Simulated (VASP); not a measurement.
# VCr3 (Fm-3m) in VASP: a series of runs, part 2 of 2

VASP 6.6.1. The steps go on from the part before.

**3. Single point, PBEsol+D3(BJ), collinear spin, ferromagnetic start**

Contents of INCAR:

```
SYSTEM = VCr3
PREC = Accurate
ENCUT = 520
EDIFF = 1E-7
ISMEAR = -1
SIGMA = 0.1
LREAL = .FALSE.
LASPH = .TRUE.
NELM = 150
ALGO = Normal
ISIF = 2
LWAVE = .FALSE.
LCHARG = .FALSE.
ISPIN = 2
MAGMOM = 1.5 3 3 3
LORBIT = 11
LMAXMIX = 4
GGA = PS
IVDW = 12
NBANDS = 36
```

Contents of KPOINTS:

```
Automatic mesh
0
G
  7 7 7
  0 0 0
```

Contents of POSCAR:

```
VCr3
1.0
    0.0000000000      2.8188423855      2.8188423855
    2.8188423855      0.0000000000      2.8188423855
    2.8188423855      2.8188423855      0.0000000000
V Cr
1 3
Direct
    0.5000000000      0.5000000000      0.5000000000
    0.7500000000      0.7500000000      0.7500000000
    0.2500000000      0.2500000000      0.2500000000
    0.0000000000      0.0000000000      0.0000000000
```

Potentials or basis: VASP PAW PBE potentials, release 64 (V_sv, Cr_pv).

The run is started by

```console
$ cat potpaw_PBE.64/V_sv/POTCAR potpaw_PBE.64/Cr_pv/POTCAR > POTCAR
$ mpirun -np 1 vasp_std > vasp.out
```

OUTCAR:

```text
SYSTEM = VCr3
   PREC = Accurate
   ENCUT = 520
   EDIFF = 1E-7
   ISMEAR = -1
   LREAL = .FALSE.
   LASPH = .TRUE.
   NELM = 150
   ISIF = 2
   ISPIN = 2
   LORBIT = 11
   GGA = PS
   IVDW = 12
 IVDW          = 12

 ion  position               nearest neighbor table
   1  0.500  0.500  0.500-   3 2.44   3 2.44   3 2.44   2 2.44   3 2.44   2 2.44   2 2.44   2 2.44
                             4 2.82   4 2.82   4 2.82   4 2.82   4 2.82   4 2.82
   2  0.750  0.750  0.750-   1 2.44   1 2.44   1 2.44   1 2.44   4 2.44   4 2.44   4 2.44   4 2.44
                             3 2.82   3 2.82   3 2.82   3 2.82   3 2.82   3 2.82
   3  0.250  0.250  0.250-   4 2.44   4 2.44   4 2.44   1 2.44   4 2.44   1 2.44   1 2.44   1 2.44
                             2 2.82   2 2.82   2 2.82   2 2.82   2 2.82   2 2.82
   4  0.000  0.000  0.000-   2 2.44   2 2.44   2 2.44   2 2.44   3 2.44   3 2.44   3 2.44   3 2.44
                             1 2.82   1 2.82   1 2.82   1 2.82   1 2.82   1 2.82

  LATTYP: Found a face centered cubic cell.
 ALAT       =     5.6376847710

  Lattice vectors:

 A1 = (   0.0000000000,   2.8188423855,   2.8188423855)
 A2 = (   2.8188423855,   0.0000000000,   2.8188423855)
 A3 = (   2.8188423855,   2.8188423855,   0.0000000000)

[... 1769 lines left out ...]
  --------------------------------------------------------------------------------------
  -------------------------------------------------------------------------------------
  Total      -0.08962    -0.08962    -0.08962     0.00000     0.00000    -0.00000
  in kB      -3.20546    -3.20546    -3.20546     0.00000     0.00000    -0.00000
  external pressure =       -3.21 kB  Pullay stress =        0.00 kB

 VOLUME and BASIS-vectors are now :
 -----------------------------------------------------------------------------
  energy-cutoff  :      520.00
  volume of cell :       44.80
      direct lattice vectors                 reciprocal lattice vectors
     0.000000000  2.818842385  2.818842385    -0.177377778  0.177377778  0.177377778
     2.818842385  0.000000000  2.818842385     0.177377778 -0.177377778  0.177377778
     2.818842385  2.818842385  0.000000000     0.177377778  0.177377778 -0.177377778

 POSITION                                       TOTAL-FORCE (eV/Angst)
 -----------------------------------------------------------------------------------
      2.81884      2.81884      2.81884         0.000000     -0.000000      0.000000
      4.22826      4.22826      4.22826         0.000000      0.000000      0.000000
      1.40942      1.40942      1.40942        -0.000000     -0.000000     -0.000000
      0.00000      0.00000      0.00000         0.000000     -0.000000      0.000000
 -----------------------------------------------------------------------------------
    total drift:                                0.000000     -0.000000     -0.000000

  FREE ENERGIE OF THE ION-ELECTRON SYSTEM (eV)
  ---------------------------------------------------
  free  energy   TOTEN  =       -42.8114144905 eV

  energy  without entropy=      -42.7292643758  energy(sigma->0) =      -42.77033943

 total charge

# of ion       s       p       d       tot
------------------------------------------
    1        2.378   6.301   3.210  11.889
    2        0.450   6.421   4.311  11.181
    3        0.450   6.421   4.311  11.181
    4        0.453   6.443   4.255  11.151
--------------------------------------------------
tot          3.730  25.586  16.087  45.403

 magnetization (x)

# of ion       s       p       d       tot
------------------------------------------
    1       -0.000   0.000  -0.000  -0.000
    2        0.000   0.000   0.000   0.000
    3        0.000   0.000   0.000   0.000
    4       -0.000  -0.000  -0.000  -0.000
--------------------------------------------------
tot          0.000   0.000   0.000   0.000
```

OSZICAR:

```text
N       E                     dE             d eps       ncg     rms          rms(c)
DAV:   1     0.647376284337E+03    0.64738E+03   -0.27012E+04  2896   0.169E+03
DAV:   2    -0.975624650996E+01   -0.65713E+03   -0.63604E+03  2908   0.534E+02
DAV:   3    -0.418076334234E+02   -0.32051E+02   -0.30546E+02  3028   0.139E+02
DAV:   4    -0.424864624774E+02   -0.67883E+00   -0.67488E+00  3384   0.195E+01
[... 12 lines left out ...]
DAV:  17    -0.406343575762E+02   -0.39266E-05   -0.12687E-05  3476   0.275E-02    0.978E-03
DAV:  18    -0.406343596239E+02   -0.20477E-05   -0.10248E-05  3276   0.306E-02    0.518E-03
DAV:  19    -0.406343600887E+02   -0.46482E-06   -0.23905E-06  3560   0.124E-02    0.348E-03
DAV:  20    -0.406343604005E+02   -0.31176E-06   -0.36272E-07  2884   0.450E-03    0.775E-04
DAV:  21    -0.406343604431E+02   -0.42580E-07   -0.26736E-08  1704   0.143E-03
   1 F= -.42811414E+02 E0= -.42770339E+02  d E =-.821501E-01  mag=    -0.0000
```

stdout:

```text
POSCAR found type information on POSCAR V Cr
 POSCAR found :  2 types and       4 ions
 scaLAPACK will be used
 -----------------------------------------------------------------------------
|                                                                             |
|                                                                             |
|     You enforced a specific xc type in the INCAR file but a different       |
|     I HOPE YOU KNOW WHAT YOU ARE DOING!                                     |
|                                                                             |
 -----------------------------------------------------------------------------

 LDA part: xc-table for (Slater+PW92), standard interpolation
 POSCAR, INCAR and KPOINTS ok, starting setup
 FFT: planning ... GRIDC
 FFT: planning ... GRID_SOFT
 FFT: planning ... GRID
 WAVECAR not read
 entering main loop
```

Run time: 63 s. Hardware: 1 thread of AMD EPYC 9R45 (Zen 5), shared host; peak memory 0.19 GiB.

Results:

```
Free energy                                           : -42.8114 eV
Pressure                                              : -0.3 GPa
Net moment                                            : 0.00 μB per cell
Valence electrons inside the program's atomic spheres : V 11.89; Cr 11.18, 11.15 (each value once)
Dispersion energy per atom                            : -0.544 eV
```

Caveat: the PAW data sets were made with another functional, which shifts forces and pressure a little.

**4. Single point, PBEsol, collinear spin, ferromagnetic start**

This run uses another cell than the first one, of 11.52 Å³/atom.

Contents of INCAR:

```
PREC = Accurate
ENCUT = 520
EDIFF = 1E-6
ISMEAR = -1
SIGMA = 0.1
LREAL = False
LASPH = True
NELM = 150
ALGO = Normal
ISIF = 2
LWAVE = False
LCHARG = True
ISPIN = 2
MAGMOM = 1.5 3 3 3
LORBIT = 11
LMAXMIX = 4
GGA = PS
LELF = True
LVHAR = True
NBANDS = 36
```

Contents of KPOINTS:

```
regular mesh
0
Gamma
  7 7 7
```

Contents of POSCAR:

```
VCr3
1.0
    0.0000000000      2.8455402337      2.8455402337
    2.8455402337      0.0000000000      2.8455402337
    2.8455402337      2.8455402337      0.0000000000
V Cr
1 3
Direct
    0.5000000000      0.5000000000      0.5000000000
    0.7500000000      0.7500000000      0.7500000000
    0.2500000000      0.2500000000      0.2500000000
    0.0000000000      0.0000000000      0.0000000000
```

The run is started by

```console
$ cat potpaw_PBE.64/V_sv/POTCAR potpaw_PBE.64/Cr_pv/POTCAR > POTCAR
$ mpirun -np 1 vasp_std > vasp.out
```

Run time: 61 s. Hardware: 1 thread of AMD EPYC 9R45 (Zen 5), shared host; peak memory 0.18 GiB.

It converged, with:

| Quantity | Value |
| --- | --- |
| Free energy | -40.6631 eV |
| Pressure | -0.3 GPa |
| Net moment | 0.00 μB per cell |
| Valence electrons inside the program's atomic spheres | V 11.83; Cr 11.12, 11.09 (each value once) |

Levels at points of the mesh, in eV from the Fermi level:
Spin up:
```tsv
k point	band 23	band 24	band 25	band 26	band 27	band 28
(0.00, 0.00, 0.00)	-0.48	-0.48	-0.48	1.45	1.45	1.84
```
Spin down:
```tsv
k point	band 23	band 24	band 25	band 26	band 27	band 28
(0.00, 0.00, 0.00)	-0.48	-0.48	-0.48	1.45	1.45	1.84
```

Caveat: the PAW data sets were made with another functional, which shifts forces and pressure a little.

**5. Relaxation of cell and atoms, LDA, collinear spin, ferromagnetic start**

This run uses another cell than the first one, of 11.73 Å³/atom.

Contents of INCAR:

```
SYSTEM = VCr3
ALGO = Normal
EDIFF = 1E-6
EDIFFG = -0.01
ENCUT = 600
GGA = CA
IBRION = 2
ISIF = 3
ISMEAR = -1
ISPIN = 2
LASPH = .True.
LCHARG = .False.
LMAXMIX = 4
LORBIT = 11
LREAL = .False.
LWAVE = .False.
MAGMOM = 1.5 3 3 3
NELM = 150
NSW = 80
PREC = Accurate
SIGMA = 0.1
```

Contents of KPOINTS:

```
k-points
0
Gamma
  7 7 7
  0 0 0
```

Contents of POSCAR:

```
VCr3
1.0
    0.0000000000      2.8626370000      2.8626370000
    2.8626370000      0.0000000000      2.8626370000
    2.8626370000      2.8626370000      0.0000000000
V Cr
1 3
Direct
    0.5000000000      0.5000000000      0.5000000000
    0.7500000000      0.7500000000      0.7500000000
    0.2500000000      0.2500000000      0.2500000000
    0.0000000000      0.0000000000      0.0000000000
```

Potentials or basis: VASP PAW LDA potentials, release 64 (V_sv, Cr_pv).

The run is started by

```console
$ cat potpaw_LDA.64/V_sv/POTCAR potpaw_LDA.64/Cr_pv/POTCAR > POTCAR
$ mpirun -np 1 vasp_std > vasp.out
```

Wall time 2.4 min (1 thread of AMD EPYC 9R45 (Zen 5), shared host); peak memory 0.17 GiB.

Results (log left out):

```yaml
Free_energy: -42.1481 eV
Relaxed_volume: 11.20 Å³/atom
Relaxed_cell: a = 3.987 Å, b = 3.987 Å, c = 3.987 Å, α = 60.00°, β = 60.00°, γ = 60.00°
Space_group_after_relaxing_to_0.1_Å: Fm-3m (No. 225)
Energy_gained_by_relaxing: 20.2 meV/atom
Ionic_steps: 4
Pressure_after_relaxing: -0.1 GPa
Net_moment: 0.00 μB per cell
Valence_electrons_inside_the_program's_atomic_spheres: V 11.90; Cr 11.19, 11.16 (each value once)
```

Step by step:
```csv
step,energy change (eV),largest force (eV/Å),pressure (GPa),volume (Å³)
1,0.0000,0.0000,-11.71,46.92
2,0.1859,0.0000,26.45,41.33
3,-0.0807,0.0000,-0.24,44.85
4,-0.0807,0.0000,-0.09,44.81
```

Final structure:
```
V Cr
1.0
     0.00000    2.81903    2.81903
     2.81903    0.00000    2.81903
     2.81903    2.81903    0.00000
V Cr
1 3
Direct
  0.50000 0.50000 0.50000
  0.75000 0.75000 0.75000
  0.25000 0.25000 0.25000
  0.00000 0.00000 0.00000
```

Levels at points of the mesh, in eV from the Fermi level:
Spin up:
```tsv
k point	band 23	band 24	band 25	band 26	band 27	band 28
(0.00, 0.00, 0.00)	-0.55	-0.55	-0.55	1.44	1.44	1.84
```
Spin down:
| k point | band 22 | band 23 | band 24 | band 25 | band 26 | band 27 | band 28 | band 29 |
| --- | --- | --- | --- | --- | --- | --- | --- | --- |
| (0.00, 0.00, 0.00) | -2.05 | -0.55 | -0.55 | -0.55 | 1.44 | 1.44 | 1.84 | 1.84 |
